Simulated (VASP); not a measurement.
A calculation with VASP 6.6.1 of RbDyO3 (native input, structure from a POSCAR):

INCAR

```
SYSTEM = RbDyO3
PREC = Accurate ; ENCUT = 520
EDIFF = 1E-6 ; ISMEAR = 0
SIGMA = 0.05 ; LREAL = .False.
LASPH = .True. ; NELM = 150
ALGO = Fast ; ISIF = 2
LWAVE = .False. ; LCHARG = .False.
ISPIN = 2 ; MAGMOM = 5 0 0 0 0
LORBIT = 11 ; LMAXMIX = 6
GGA = PS ; NBANDS = 30
```

Contents of KPOINTS:

```
regular mesh
0
Gamma
  6 6 6
  0 0 0
```

POSCAR

```
RbDyO3
4.5191
    1.000010621584      0.000000000000      0.000000000000
    0.000000000000      1.000010621584      0.000000000000
    0.000000000000      0.000000000000      1.000010621584
Dy Rb O
1 1 3
Direct
    0.5000000000      0.5000000000      0.5000000000
    0.0000000000      0.0000000000      0.0000000000
    0.0000000000      0.5000000000      0.5000000000
    0.5000000000      0.0000000000      0.5000000000
    0.5000000000      0.5000000000      0.0000000000
```

Potentials or basis: VASP PAW PBE potentials, release 64 (Dy_3, Rb_sv, O), 4f in core.

Launch:

```console
$ cat potpaw_PBE.64/Dy_3/POTCAR potpaw_PBE.64/Rb_sv/POTCAR potpaw_PBE.64/O/POTCAR > POTCAR
$ mpirun -np 1 vasp_std > vasp.out
```

The cell comes from a database or a generator and needn't be the stable form of this composition.

Q: Write the same calculation in another form: ASE script, structure from a P1 CIF.

A: As run:

The input run.py:

```python
from ase.calculators.vasp import Vasp
from ase.dft.bandgap import bandgap
from ase.io import read

atoms = read('RbDyO3.cif')
atoms.set_initial_magnetic_moments([5.0, 0.0, 0.0, 0.0, 0.0])
calc = Vasp(
    directory='calc',
    xc='pbesol',
    pp='PBE',
    setups='materialsproject',
    prec='Accurate',
    encut=520,
    ediff=1e-07,
    ismear=0,
    sigma=0.05,
    lreal=False,
    lasph=True,
    nelm=150,
    algo='Normal',
    isif=2,
    lwave=False,
    lcharg=True,
    ispin=2,
    lorbit=11,
    lmaxmix=6,
    lelf=True,
    lvhar=True,
    kpts=[6, 6, 6],
    gamma=True,
)
atoms.calc = calc

print('energy (eV):', atoms.get_potential_energy())
print('free energy (eV):', atoms.get_potential_energy(force_consistent=True))
print('forces (eV/A):')
print(atoms.get_forces())
print('stress (eV/A^3, Voigt):', atoms.get_stress())
print('Fermi level (eV):', calc.get_fermi_level())
print('moment (muB):', atoms.get_magnetic_moment())
print('site moments (muB):', atoms.get_magnetic_moments())
gap, top, bottom = bandgap(calc)
print('band gap (eV):', gap, 'from (spin, k, band)', top, 'to', bottom)
```

File RbDyO3.cif:

```cif
data_RbDyO3
_cell_length_a 4.51914800
_cell_length_b 4.51914800
_cell_length_c 4.51914800
_cell_angle_alpha 90.00000000
_cell_angle_beta 90.00000000
_cell_angle_gamma 90.00000000
_space_group_name_H-M_alt 'P1'
_space_group_name_Hall 'P 1'
_space_group_IT_number 1
loop_
_space_group_symop_operation_xyz
'x,y,z'
loop_
_atom_site_label
_atom_site_type_symbol
_atom_site_symmetry_multiplicity
_atom_site_Wyckoff_symbol
_atom_site_fract_x
_atom_site_fract_y
_atom_site_fract_z
_atom_site_occupancy
Dy1 Dy 1 a 0.5000000000 0.5000000000 0.5000000000 1
Rb1 Rb 1 a 0.0000000000 0.0000000000 0.0000000000 1
O1 O 1 a 0.0000000000 0.5000000000 0.5000000000 1
O2 O 1 a 0.5000000000 0.0000000000 0.5000000000 1
O3 O 1 a 0.5000000000 0.5000000000 0.0000000000 1
```

Potentials or basis: VASP PAW PBE potentials, release 64 (Dy_3, Rb_sv, O), 4f in core.

Command:

```console
$ python run.py
```

Both were run:

|  | native input, structure from a POSCAR | ASE script, structure from a P1 CIF |
| --- | --- | --- |
| Pressure | -3.7 GPa | -3.7 GPa |
| Band gap on the k mesh | none (metal or under the smearing width) | none (metal or under the smearing width) |
| Net moment | 2.00 μB per cell | 2.00 μB per cell |
| Site moments | Dy -0.05; Rb -0.00; O +0.56 μB | Dy -0.05; Rb -0.00; O +0.56 μB |
| Valence electrons inside the program's atomic spheres | Dy 8.54; Rb 7.31; O 4.86 | Dy 8.54; Rb 7.31; O 4.86 |

Keys that steer only the numerical path or the files written may differ.

Caveat: the magnetic or orbital state may not be the lowest; the PAW data sets were made with another functional, which shifts forces and pressure a little; spin-orbit coupling is left out, which moves the levels of the heavy elements; the 4f electrons are frozen in the core as for a trivalent ion, so they carry no moment and show no levels.

Run times: of two timed runs behind this (PBEsol single point; inputs of 5 atoms), the shorter took 70 s of wall time and the longer 94 s, on one MPI rank of Intel Xeon 6975P-C (Granite Rapids). The hosts were shared with other jobs.
